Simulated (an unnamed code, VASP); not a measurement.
# FeCo (Wairauite): VASP beside the unnamed code

One calculation is typed for both programs; each brings its own data sets and cutoff. How far apart do they land? The cell is taken from a series of VASP runs on this material, whose earlier steps may have relaxed, scaled or displaced it; both programs get it as it stands.

Main program and level: unnamed code; plane waves, with VASP 6.6.1 beside it; relaxation of cell and atoms at LDA and relaxation of cell and atoms at PBE.

## (1) The structure

It takes space group Pm-3m (No. 221, cubic). The conventional cell has a = 2.761 Å, b = 2.761 Å, c = 2.761 Å, α = 90.00°, β = 90.00°, γ = 90.00°. Nearest to Co lie 8 Fe at 2.39 Å. Nearest to Fe lie 8 Co at 2.39 Å. Farther neighbours are not listed.

As a file:

```xyz
2
Lattice="2.7612 0.0000 0.0000 0.0000 2.7612 0.0000 0.0000 0.0000 2.7612" Properties=species:S:1:pos:R:3 pbc="T T T"
Co    0.0000    0.0000    0.0000
Fe    1.3806    1.3806    1.3806
```

## (2) VASP: relaxation of cell and atoms, LDA

The relaxed volume is the usual yardstick between codes: its relative difference is about their pressure difference at one cell divided by the bulk modulus.

Lines of VASP's logs that name or quote its potential files are left out.

INCAR

```
SYSTEM = FeCo
PREC = Accurate
ENCUT = 450
EDIFF = 1E-06
NELM = 100
ISMEAR = 1
SIGMA = 0.15
LREAL = .FALSE.
ALGO = Normal
GGA = CA
NBANDS = 18
ISPIN = 2
MAGMOM = 2 3
LASPH = .TRUE.
LMAXMIX = 4
LORBIT = 11
LWAVE = .FALSE.
LCHARG = .FALSE.
KPAR = 4
IBRION = 2
NSW = 50
ISIF = 3
EDIFFG = -0.006
```

POSCAR

```
FeCo
1.0
    2.7612287308      0.0000000000      0.0000000000
    0.0000000000      2.7612287308      0.0000000000
    0.0000000000      0.0000000000      2.7612287308
Co Fe
1 1
Direct
    0.0000000000      0.0000000000      0.0000000000
    0.5000000000      0.5000000000      0.5000000000
```

KPOINTS

```
Automatic mesh
0
Gamma
16 16 16
0 0 0
```

PAW data sets: Co and Fe (LDA family, release 64).

On the command line:

```sh
$ mpirun -np 4 vasp_std
```

Numbers of over 12 decimals in the logs are rounded to 6 here.

The program printed:

```text
[banner, memory and clock lines left out]
running    4 mpi-ranks, on    1 nodes
 distrk:  each k-point on    1 cores,    4 groups
 distr:  one band on    1 cores,    1 groups

 POSCAR found type information on POSCAR CoFe
 POSCAR found :  2 types and       2 ions
 LDA part: xc-table for (Slater(with rela. corr.)+CA(PZ))
 , standard interpolation
 POSCAR, INCAR and KPOINTS ok, starting setup
 FFT: planning ... GRIDC
 FFT: planning ... GRID_SOFT
 FFT: planning ... GRID
 WAVECAR not read
 entering main loop
       N       E                     dE             d eps       ncg     rms          rms(c)
DAV:   1     0.730629935774E+02    0.73063E+02   -0.69051E+03 12688   0.114E+03
DAV:   2    -0.162172939516E+02   -0.89280E+02   -0.80297E+02 11956   0.211E+02
DAV:   3    -0.193450845990E+02   -0.31278E+01   -0.30450E+01 12926   0.521E+01
DAV:   4    -0.193936917248E+02   -0.48607E-01   -0.48565E-01 15566   0.539E+00
DAV:   5    -0.193947227790E+02   -0.10311E-02   -0.10310E-02 13496   0.673E-01    0.171E+01
DAV:   6    -0.175217550010E+02    0.18730E+01   -0.81692E+00 12766   0.594E+01    0.846E+00
DAV:   7    -0.177937692868E+02   -0.27201E+00   -0.32861E+00 14162   0.392E+01    0.116E+01
DAV:   8    -0.173209379459E+02    0.47283E+00   -0.26171E+00 14228   0.309E+01    0.469E+00
DAV:   9    -0.172884818011E+02    0.32456E-01   -0.80134E-02 18264   0.529E+00    0.199E+00
DAV:  10    -0.172729315602E+02    0.15550E-01   -0.61675E-03 18866   0.141E+00    0.448E-01
DAV:  11    -0.172725783270E+02    0.35323E-03   -0.90806E-04 17720   0.597E-01    0.139E-01
DAV:  12    -0.172726180332E+02   -0.39706E-04   -0.54113E-05 16232   0.104E-01    0.585E-02
DAV:  13    -0.172726211134E+02   -0.30802E-05   -0.80736E-06 11070   0.651E-02    0.237E-02
DAV:  14    -0.172726207507E+02    0.36272E-06   -0.53961E-06 10428   0.433E-02
   1 F= -.17272621E+02 E0= -.17272533E+02  d E =-.172726E+02  mag=     4.2769
 curvature:   0.00 expect dE= 0.000E+00 dE for cont linesearch  0.000E+00
 trial: gam= 0.00000 g(F)=  0.000E+00 g(S)=  0.671E-06 ort = 0.000E+00 (trialstep = 0.100E+01)
 search vector abs. value=  0.671E-06
 reached required accuracy - stopping structural energy minimisation
```

From OUTCAR (step 2):

```text
ion  position               nearest neighbor table
   1  0.000  0.000  0.000-   2 2.39   2 2.39   2 2.39   2 2.39   2 2.39   2 2.39   2 2.39   2 2.39

  LATTYP: Found a simple cubic cell.
 ALAT       =     2.7612287308

 Subroutine GETGRP returns: Found 48 space group operations
 (whereof 48 operations were pure point group operations)

The static configuration has the point symmetry O_h .

 Found    165 irreducible k-points:

   k-points           NKPTS =    165   k-points in BZ     NKDIM =    165   number of bands    NBANDS=     18

   dimension x,y,z NGX =    20 NGY =   20 NGZ =   20
   dimension x,y,z NGXF=    40 NGYF=   40 NGZF=   40

   ENCUT  =  450.0 eV  33.07 Ry    5.75 a.u.   4.78  4.78  4.78*2*pi/ulx,y,z

   NELECT =      17.0000    total number of electrons

 k-points in reciprocal lattice and weights: Automatic mesh
   0.00000000  0.00000000  0.00000000       0.000
   0.06250000  0.00000000  0.00000000       0.001
   0.12500000  0.00000000  0.00000000       0.001
   0.18750000  0.00000000  0.00000000       0.001
   0.25000000  0.00000000  0.00000000       0.001
   0.31250000  0.00000000  0.00000000       0.001
   0.37500000  0.00000000  0.00000000       0.001
   0.43750000  0.00000000  0.00000000       0.001
   0.50000000  0.00000000  0.00000000       0.001
[...]
0.50000000  0.50000000  0.43750000       0.001
   0.50000000  0.50000000  0.50000000       0.000

 average (electrostatic) potential at core
       1 -79.7135       2 -41.1844

 E-fermi :   8.8527

 spin component 1
 k-point     1 :       0.0000    0.0000    0.0000
  band No.  band energies     occupation
    ...
      7       7.2287      1.00000
      8       7.2287      1.00000
      9       8.3751      1.00003
     10       8.3751      1.00003
     11       8.3751      1.00003
     12      18.5844      0.00000
     13      18.5844      0.00000
     14      18.5844      0.00000
     15      24.6770      0.00000
     16      24.6770      0.00000
    ...

 k-point     2 :       0.0625    0.0000    0.0000
  band No.  band energies     occupation
    ...
      7       7.1898      1.00000
      8       7.2440      1.00000
      9       8.3016      1.00000
     10       8.3016      1.00000
     11       8.3495      1.00001
     12      17.9758      0.00000
     13      18.7473      0.00000
     14      18.7473      0.00000
     15      24.7001      0.00000
     16      25.1395      0.00000
    ...

 k-point     3 :       0.1250    0.0000    0.0000
  band No.  band energies     occupation
    ...
      7       7.0745      1.00000
      8       7.2890      1.00000
      9       8.0975      1.00000
     10       8.0975      1.00000
     11       8.2739      1.00000
     12      16.5957      0.00000
     13      19.2189      0.00000
     14      19.2189      0.00000
     15      24.7707      0.00000
     16      26.0004      0.00000
    ...

 k-point     4 :       0.1875    0.0000    0.0000
  band No.  band energies     occupation
    ...
      7       6.8867      1.00000
      8       7.3611      1.00000
      9       7.8028      1.00000
     10       7.8028      1.00000
     11       8.1515      1.00000
     12      14.9716      0.00000
     13      19.9568      0.00000
     14      19.9568      0.00000
     15      24.8925      0.00000
     16      26.6769      0.00000
    ...

 k-point     5 :       0.2500    0.0000    0.0000
  band No.  band energies     occupation
    ...
      7       6.6331      1.00000
      8       7.4589      1.00000
      9       7.4633      1.00000
     10       7.4633      1.00000
     11       7.9877      1.00000
     12      13.3385      0.00000
     13      20.9111      0.00000
     14      20.9111      0.00000
     15      25.0716      0.00000
     16      27.1211      0.00000
    ...

 k-point     6 :       0.3125    0.0000    0.0000
  band No.  band energies     occupation
    ...
      7       6.3539      1.00000
      8       7.1180      1.00000
      9       7.1180      1.00000
     10       7.5873      1.00000
     11       7.7897      1.00000
     12      11.8093     -0.00000
     13      22.0370      0.00000
     14      22.0370      0.00000
     15      25.3165      0.00000
     16      27.4829      0.00000
    ...

  Total        0.0030456      0.0030456      0.0030456     -0.0000000      0.0000000      0.0000000
  in kB        0.2317775      0.2317775      0.2317775     -0.0000000      0.0000000      0.0000000
  external PRESSURE =       0.2317775 kB  Pullay stress =       0.0000000 kB

  energy-cutoff  :      450.00
  volume of cell :       21.05
      direct lattice vectors                 reciprocal lattice vectors
     2.761228731  0.000000000  0.000000000     0.362157611  0.000000000  0.000000000
     0.000000000  2.761228731  0.000000000     0.000000000  0.362157611  0.000000000
     0.000000000  0.000000000  2.761228731     0.000000000  0.000000000  0.362157611

 POSITION                                       TOTAL-FORCE (eV/Angst)
 -----------------------------------------------------------------------------------
      0.00000      0.00000      0.00000         0.000000      0.000000      0.000000
      1.38061      1.38061      1.38061         0.000000      0.000000      0.000000
 -----------------------------------------------------------------------------------
    total drift:                               -0.000000      0.000000     -0.000000

  FREE ENERGIE OF THE ION-ELECTRON SYSTEM (eV)
  ---------------------------------------------------
  free  energy   TOTEN  =       -17.2726207507 eV

  energy  without entropy=      -17.2723587671  energy(sigma->0) =      -17.27253342

 reached required accuracy - stopping structural energy minimisation

 total charge
# of ion       s       p       d       tot
------------------------------------------
    1        0.522   0.576   7.315   8.414
    2        0.506   0.594   6.265   7.366
--------------------------------------------------
tot          1.029   1.170  13.581  15.779

 magnetization (x)
# of ion       s       p       d       tot
------------------------------------------
    1       -0.005  -0.032   1.731   1.694
    2       -0.006  -0.028   2.571   2.538
--------------------------------------------------
tot         -0.011  -0.060   4.303   4.232

[... 6 further parts left out ...]
```

The magnetic state follows from one typed start and may not be the lowest.

## (3) the unnamed code: relaxation of cell and atoms, LDA

The unnamed code runs on its default PAW (the set named soft_2) files.

The same cell, functional (in two slightly different forms), mesh and smearing now go to the unnamed code, which takes its cutoff from its data sets.

input.yaml

```yaml
crystal:
  lattice:
    - [2.7612287308, 0.0, 0.0]
    - [0.0, 2.7612287308, 0.0]
    - [0.0, 0.0, 2.7612287308]
  atoms:
    - { symbol: Co, position: [0.0, 0.0, 0.0], spin: 2.0 }
    - { symbol: Fe, position: [0.5, 0.5, 0.5], spin: 3.0 }
hamiltonian:
  xc: lda
  pseudopotentials: { kind: paw }
magnetization:
  spin_polarized: true
kpoints:
  mp_grid: { grid: [16, 16, 16] }
scf:
  occupations: { method: methfessel_paxton, width: 0.15 }
relax:
  f_tol: 0.01
  max_steps: 60
  cell: { stress_tol: 0.05 }
output:
  forces: true
  stress: true
```

On the command line:

```sh
$ dft run input.yaml --threads 4 --pin off --max-ram 9216MiB --backend cpu --events-out ev --progress --plain --runs-dir out
```

The program printed:

```text
Engine: dft, aarch64-unknown-linux-gnu
Pseudopotentials: kind: paw
Pseudopotential: Co, paw, valence charge 17, recommended cutoff 420 eV (normal), Co.paw
Pseudopotential: Fe, paw, valence charge 16, recommended cutoff 420 eV (normal), Fe.paw
Functional definition: SPW92
  exchange = slater_x
  correlation = pw_c
Crystal: 2 atoms, lattice volume = 21.053 Å³
Basis set: ecut = 420 eV, 437 PW (Γ)
Bands: 23, of which v1, the nominal top of the filled ones, is band 17 counted from 1 (16 counted from 0)
Symmetry: 48 space group operations
Space group: Pm-3m (ITA 221), of the structure as read, at distance tolerance 2.8e-5 Å
Magnetic group: BNS 221.92 (UNI 1594), of the structure as read, at distance tolerance 2.8e-5 Å
k-points: 165 of 4096
Non-local potential: Co, projectors of the file, l = 0: 3, l = 1: 2, l = 2: 3, l = 3: 1
Non-local potential: Fe, projectors of the file, l = 0: 3, l = 1: 2, l = 2: 3, l = 3: 1
PAW form: soft (Blöchl's): semilocal exchange-correlation on the pseudo side does not see the compensation charge
PAW frozen core: Co, regenerated for the run's functional, and the local potential with it (the file was generated under x = pbe(κ = 0.804, μ = 0.219515), c = pbe(β = 0.066725))
PAW frozen core: Fe, regenerated for the run's functional, and the local potential with it (the file was generated under x = pbe(κ = 0.804, μ = 0.219515), c = pbe(β = 0.066725))
PAW one-centre angular grid: Co, 590 points (default); XC on 64 Gauss nodes
PAW one-centre angular grid: Fe, 590 points (default); XC on 64 Gauss nodes
Initial density: superposition of atomic densities (chi_scale 0.1, normalization cell)
Starting moments: Σ|m| = 5 μB on 2 of 2 sites
Initial wavefunctions: pseudopotential atomic-orbital guess
Functional: x = slater, c = lda
SCF iter   1: F=—  HF=-9482.346038 eV  |F-HF|=—  |Δ(HF+E_count)|=         —  Δρ=1.01e-1 (↑6.15e-2 ↓1.01e-1)  dr2=3.07e0  dr2_m=1.70e-1  M=4.584 μB ∫|m|=4.631 μB  β_m=0.30  ethr=3.10e-3  ⟨swp⟩=4.6  Hψ=27623  notcnv=0
Mixer restart at iter 1: flushing history
preconditioner: auto → none  [metal: Δε(μ)=0.004 eV  Ē_g=9.367 eV  σ=0.150 eV  W_gap=0.02  n_scr=6 (ndim 8)  ℏωp=33.4 eV  f_vac=0.000  D(μ)=1.34/eV (n_scr^D=18)  sad-step TF]
SCF iter   2: F=—  HF=-9481.365677 eV  |F-HF|=—  |Δ(HF+E_count)|=   9.80e-1  Δρ=4.49e-2 (↑1.56e-2 ↓4.49e-2)  dr2=3.38e-1  dr2_m=1.04e-1  M=4.578 μB ∫|m|=4.646 μB  β_m=0.37  ethr=3.10e-3  ⟨swp⟩=2.8  Hψ=15671  notcnv=0  defer=400
SCF iter   3: F=—  HF=-9481.974752 eV  |F-HF|=—  |Δ(HF+E_count)|=   6.09e-1  Δρ=1.56e-2 (↑1.56e-2 ↓1.50e-2)  dr2=4.04e-2  dr2_m=2.86e-2  M=4.506 μB ∫|m|=4.604 μB  β_m=0.45  ethr=1.03e-3  ⟨swp⟩=2.1  Hψ=10857  notcnv=0  defer=400
SCF iter   4: F=—  HF=-9482.365824 eV  |F-HF|=—  |Δ(HF+E_count)|=         —  Δρ=2.36e-2 (↑1.60e-2 ↓2.36e-2)  dr2=2.02e-1  dr2_m=1.07e-2  M=4.393 μB ∫|m|=4.495 μB  β_m=0.45  ethr=1.22e-4  ⟨swp⟩=2.1  Hψ=14594  notcnv=0  defer=394
Mixer restart at iter 4: flushing history
SCF iter   5: F=—  HF=-9482.603570 eV  |F-HF|=—  |Δ(HF+E_count)|=   2.38e-1  Δρ=2.75e-2 (↑2.17e-2 ↓2.75e-2)  dr2=3.70e-1  dr2_m=5.14e-3  M=4.374 μB ∫|m|=4.489 μB  β_m=0.30  ethr=1.22e-4  ⟨swp⟩=2.4  Hψ=15841  notcnv=0  defer=361
SCF iter   6: F=—  HF=-9482.562180 eV  |F-HF|=—  |Δ(HF+E_count)|=   4.14e-2  Δρ=5.89e-3 (↑3.82e-3 ↓5.89e-3)  dr2=4.51e-3  dr2_m=3.24e-3  M=4.369 μB ∫|m|=4.481 μB  β_m=0.45  ethr=1.22e-4  ⟨swp⟩=2.0  Hψ=16577  notcnv=0  defer=338
SCF iter   7: F=—  HF=-9482.662611 eV  |F-HF|=—  |Δ(HF+E_count)|=   1.00e-1  Δρ=3.69e-3 (↑1.32e-3 ↓3.69e-3)  dr2=2.19e-3  dr2_m=7.61e-4  M=4.334 μB ∫|m|=4.455 μB  β_m=0.65  ethr=1.37e-5  ⟨swp⟩=2.0  Hψ=14662  notcnv=0  defer=337
SCF iter   8: F=—  HF=-9482.671126 eV  |F-HF|=—  |Δ(HF+E_count)|=   8.52e-3  Δρ=3.75e-3 (↑3.75e-3 ↓3.18e-3)  dr2=5.44e-3  dr2_m=1.58e-4  M=4.310 μB ∫|m|=4.436 μB  β_m=0.50  ethr=6.65e-6  ⟨swp⟩=2.1  Hψ=14707  notcnv=0  defer=296
SCF iter   9: F=—  HF=-9482.672225 eV  |F-HF|=—  |Δ(HF+E_count)|=   1.10e-3  Δρ=1.45e-3 (↑1.45e-3 ↓1.13e-3)  dr2=7.31e-4  dr2_m=3.14e-5  M=4.315 μB ∫|m|=4.440 μB  β_m=0.75  ethr=6.65e-6  ⟨swp⟩=2.1  Hψ=11471  notcnv=0  defer=317
SCF iter  10: F=—  HF=-9482.672413 eV  |F-HF|=—  |Δ(HF+E_count)|=   1.88e-4  Δρ=2.95e-4 (↑2.95e-4 ↓1.46e-4)  dr2=2.37e-5  dr2_m=1.32e-6  M=4.317 μB ∫|m|=4.442 μB  β_m=0.71  ethr=2.21e-6  ⟨swp⟩=2.2  Hψ=10584  notcnv=0  defer=323
SCF iter  11: F=—  HF=-9482.662660 eV  |F-HF|=—  |Δ(HF+E_count)|=         —  Δρ=1.16e-3 (↑8.46e-4 ↓1.16e-3)  dr2=3.38e-5  dr2_m=1.87e-4  M=4.333 μB ∫|m|=4.456 μB  β_m=0.71  ethr=7.18e-8  ⟨swp⟩=2.0  Hψ=12657  notcnv=0  defer=324
Mixer restart at iter 11: flushing history
iteration 11: the input's own smearing fills from here on; a Gaussian of 0.15 eV has filled iterations ahead of it
SCF iter  12: F=—  HF=-9482.662797 eV  |F-HF|=—  |Δ(HF+E_count)|=   1.37e-4  S|Δr|=    0.00e0  Δρ=2.39e-3 (↑1.09e-3 ↓2.39e-3)  dr2=1.90e-3  dr2_m=1.76e-4  M=4.334 μB ∫|m|=4.458 μB  β_m=0.54  ethr=7.18e-8  ⟨swp⟩=2.1  Hψ=12588  notcnv=0  defer=324  recentre
SCF iter  13: F=—  HF=-9482.662847 eV  |F-HF|=—  |Δ(HF+E_count)|=   4.99e-5  S|Δr|=    0.00e0  Δρ=3.12e-3 (↑1.13e-3 ↓3.12e-3)  dr2=3.01e-3  dr2_m=2.58e-4  M=4.334 μB ∫|m|=4.457 μB  β_m=0.29  ethr=7.18e-8  ⟨swp⟩=2.6  Hψ=13401  notcnv=0  defer=324
SCF iter  14: F=—  HF=-9482.662692 eV  |F-HF|=—  |Δ(HF+E_count)|=   1.55e-4  S|Δr|=    0.00e0  Δρ=4.87e-4 (↑1.30e-4 ↓4.87e-4)  dr2=2.37e-5  dr2_m=1.68e-5  M=4.335 μB ∫|m|=4.458 μB  β_m=0.33  ethr=7.18e-8  ⟨swp⟩=2.0  Hψ=13098  notcnv=0  defer=322
SCF iter  15: F=—  HF=-9482.662691 eV  |F-HF|=—  |Δ(HF+E_count)|=   1.53e-6  S|Δr|=    0.00e0  Δρ=1.46e-4 (↑3.14e-5 ↓1.46e-4)  dr2=3.01e-6  dr2_m=1.43e-6  M=4.336 μB ∫|m|=4.459 μB  β_m=0.67  ethr=7.18e-8  ⟨swp⟩=2.0  Hψ=9490  notcnv=0  defer=321
SCF iter  16: F=—  HF=-9482.662691 eV  |F-HF|=—  |Δ(HF+E_count)|=   1.35e-7  S|Δr|=    0.00e0  Δρ=9.14e-5 (↑1.21e-5 ↓9.14e-5)  dr2=1.86e-6  dr2_m=3.16e-7  M=4.336 μB ∫|m|=4.459 μB  β_m=0.83  ethr=9.13e-9  ⟨swp⟩=1.0  Hψ=7262  notcnv=0  defer=321
SCF iter  17: F=-9482.662691 eV  HF=-9482.662691 eV  |F-HF|=1.04e-8  |Δ(HF+E_count)|=   9.07e-8  S|Δr|=    0.00e0  Δρ=7.20e-6 (↑1.91e-6 ↓7.20e-6)  dr2=1.16e-8  dr2_m=2.51e-9  M=4.336 μB ∫|m|=4.460 μB  ethr=3.03e-10  ⟨swp⟩=3.1  Hψ=24530  notcnv=0
SCF 1 converged in 17 iterations: F = -9482.662691 eV  dr2 = 1.16e-8
  greatest PAW one-centre occupation: 1.003 electrons in one spin orbital (limit 2), on the Fe atom at site 1 (counted from 0), in its partial waves of l = 1
relax step   1: F+E_penalty+E_count = -9482.66269070 eV  Δ(F+E_penalty+E_count) = +0.000e0 eV  max|allowed force component| = 5.417e-29 eV/Å  Δτ_max = 0.0000 Å  P = +1.069 GPa  Ω = 21.053 Å³  (17 SCF iters, dr2 threshold 1.00e-7 eV, accepted)
[...]
relax step   2: F+E_penalty+E_count = -9482.66285357 eV  Δ(F+E_penalty+E_count) = -1.629e-4 eV  max|allowed force component| = 5.548e-29 eV/Å  Δτ_max = 0.0000 Å  P = +0.457 GPa  Ω = 21.103 Å³  energy of the carried Pulay correction = -7.783e-5 eV  (7 SCF iters, dr2 threshold 2.00e-7 eV, accepted)
[...]
relax step   3: F+E_penalty+E_count = -9482.66284953 eV  Δ(F+E_penalty+E_count) = +4.038e-6 eV  max|allowed force component| = 4.076e-30 eV/Å  Δτ_max = 0.0000 Å  P = +0.002 GPa  Ω = 21.141 Å³  energy of the carried Pulay correction = -1.361e-4 eV  (7 SCF iters, dr2 threshold 2.00e-7 eV, accepted)
[...]
relax step   4: F+E_penalty+E_count = -9482.66297961 eV  Δ(F+E_penalty+E_count) = -1.301e-4 eV  max|allowed force component| = 3.024e-30 eV/Å  Δτ_max = 0.0000 Å  P = +0.018 GPa  Ω = 21.141 Å³  stress off target by 1.75e-2 GPa  SCF on the basis re-selected at this cell (its energy is not comparable with the rows above)  (7 SCF iters)
basis re-selected at this cell: Δ(F+E_penalty+E_count) = -1.301e-4 eV, ΔP = +0.015 GPa vs the last step (what re-selecting the basis moved, of the pressure what is left beyond the Pulay correction that the steps carried, after the strain that the cell walked since its last selection, with what the two solves' SCF thresholds leave and, on support functions, any second-order correction that the steps lacked; it is no m [...]
SCF converged after 7 iterations
Stability not checked: this state was not tested for a lower state beside it, because cold or Methfessel-Paxton smearing, or corrected tetrahedra, fill the levels in a way that the test cannot read (fill_not_monotonic; see scf.lower_state_search)
Magnetization: 4.3417 μB (18.6708 up, 14.3292 down)
Absolute magnetization: 4.4669 μB (∫|ρ↑−ρ↓|, with the PAW one-centre terms)
Spin contamination: 0.0462 ħ² per cell (⟨S²⟩ above its minimum at these occupations)
Per-site moments (μB) at R_I (Å): [(1.761399, 0.987790), (2.600157, 0.987790)]
Free energy (F): -9482.662980 eV
Harris-Foulkes:  -9482.662980 eV  (|F-HF|=9.09e-12)
Internal energy: -9482.663597 eV  (E = F + TS)
E sigma→0 (E₀):  -9482.663134 eV
Entropy (-TS):   0.000617 eV (0.309 meV/atom)
Fermi energy:    19.796445 eV
--- Per-component energies (eV) ---
  E_band       = -426.127968
  E_kinetic    = 807.005930
  E_local      = -4783.259469  (includes V_loc(G=0)·N_el)
  E_nonlocal   = 682.986474
  E_hartree    = 2006.633139
  E_xc         = -275.760436
  E_vxc        = -357.548188  (∫ρ·V_xc dr)
  E_paw        = -2758.800224  (= ΣΔE_a)
  E_vpaw       = -788.579904  (= ΣTr[D̂ρ^β])
  E_aug_tail   = 0.001012  (compensation charges beyond the density's cutoff)
  E_ewald      = -5162.289808
  E_core_change = 0.819786  (= ΣΔE_core)
  E_smearing   = 0.000617  (= −TS)
  E_closure    = 0.000000  (closes the sum)
  Σ components = -9482.662980   (vs F -9482.662980, Δ=0.00e0)
--- Forces (eV/Å), atoms counted from 1 ---
  atom   1  Co     0.00000000     0.00000000    -0.00000000
  atom   2  Fe     0.00000000     0.00000000     0.00000000
  max |Σ_I F_I| component: 6.57e-30 eV/Å
--- Stress (GPa, compression-positive) ---
        0.017506      -0.000000      -0.000000
       -0.000000       0.017506      -0.000000
       -0.000000      -0.000000       0.017506
  P = ⅓ Tr σ = 0.0175 GPa (0.175 kbar)
--- Relaxed structure (3 steps of the walk, 3 accepted, 1 SCFs on fresh bases) ---
  F+E_penalty+E_count = -9482.66297961 eV   max|allowed force component| = 3.024e-30 eV/Å   (the final SCF, on the basis selected at the relaxed cell)
  cell:  # Å, volume = 21.1412 Å³
    - [2.765096, 0, 0]
    - [0, 2.765096, 0.0]
    - [0, 0.0, 2.765096]
  atoms:
    - { symbol: Co, position: [0, 0, 0] }
    - { symbol: Fe, position: [0.5, 0.5, 0.5] }
```

It took 20 s on 4 threads of Arm Neoverse N1, shared host; peak memory 0.44 GiB.

[end of part 1 of 2]

[Lines on the potential files, build, host, timing and source positions are cut from VASP's logs without a mark.]

[Logs are printed without paths, hosts, clocks, repeated set-up lines and the standing remarks that a program may print on its own settings, such as how far it seeks lower states.]

[Hosts, paths, dates, database ids (printed as entryN), source tags and the programs' standing remarks are cut or masked in the printed files.]
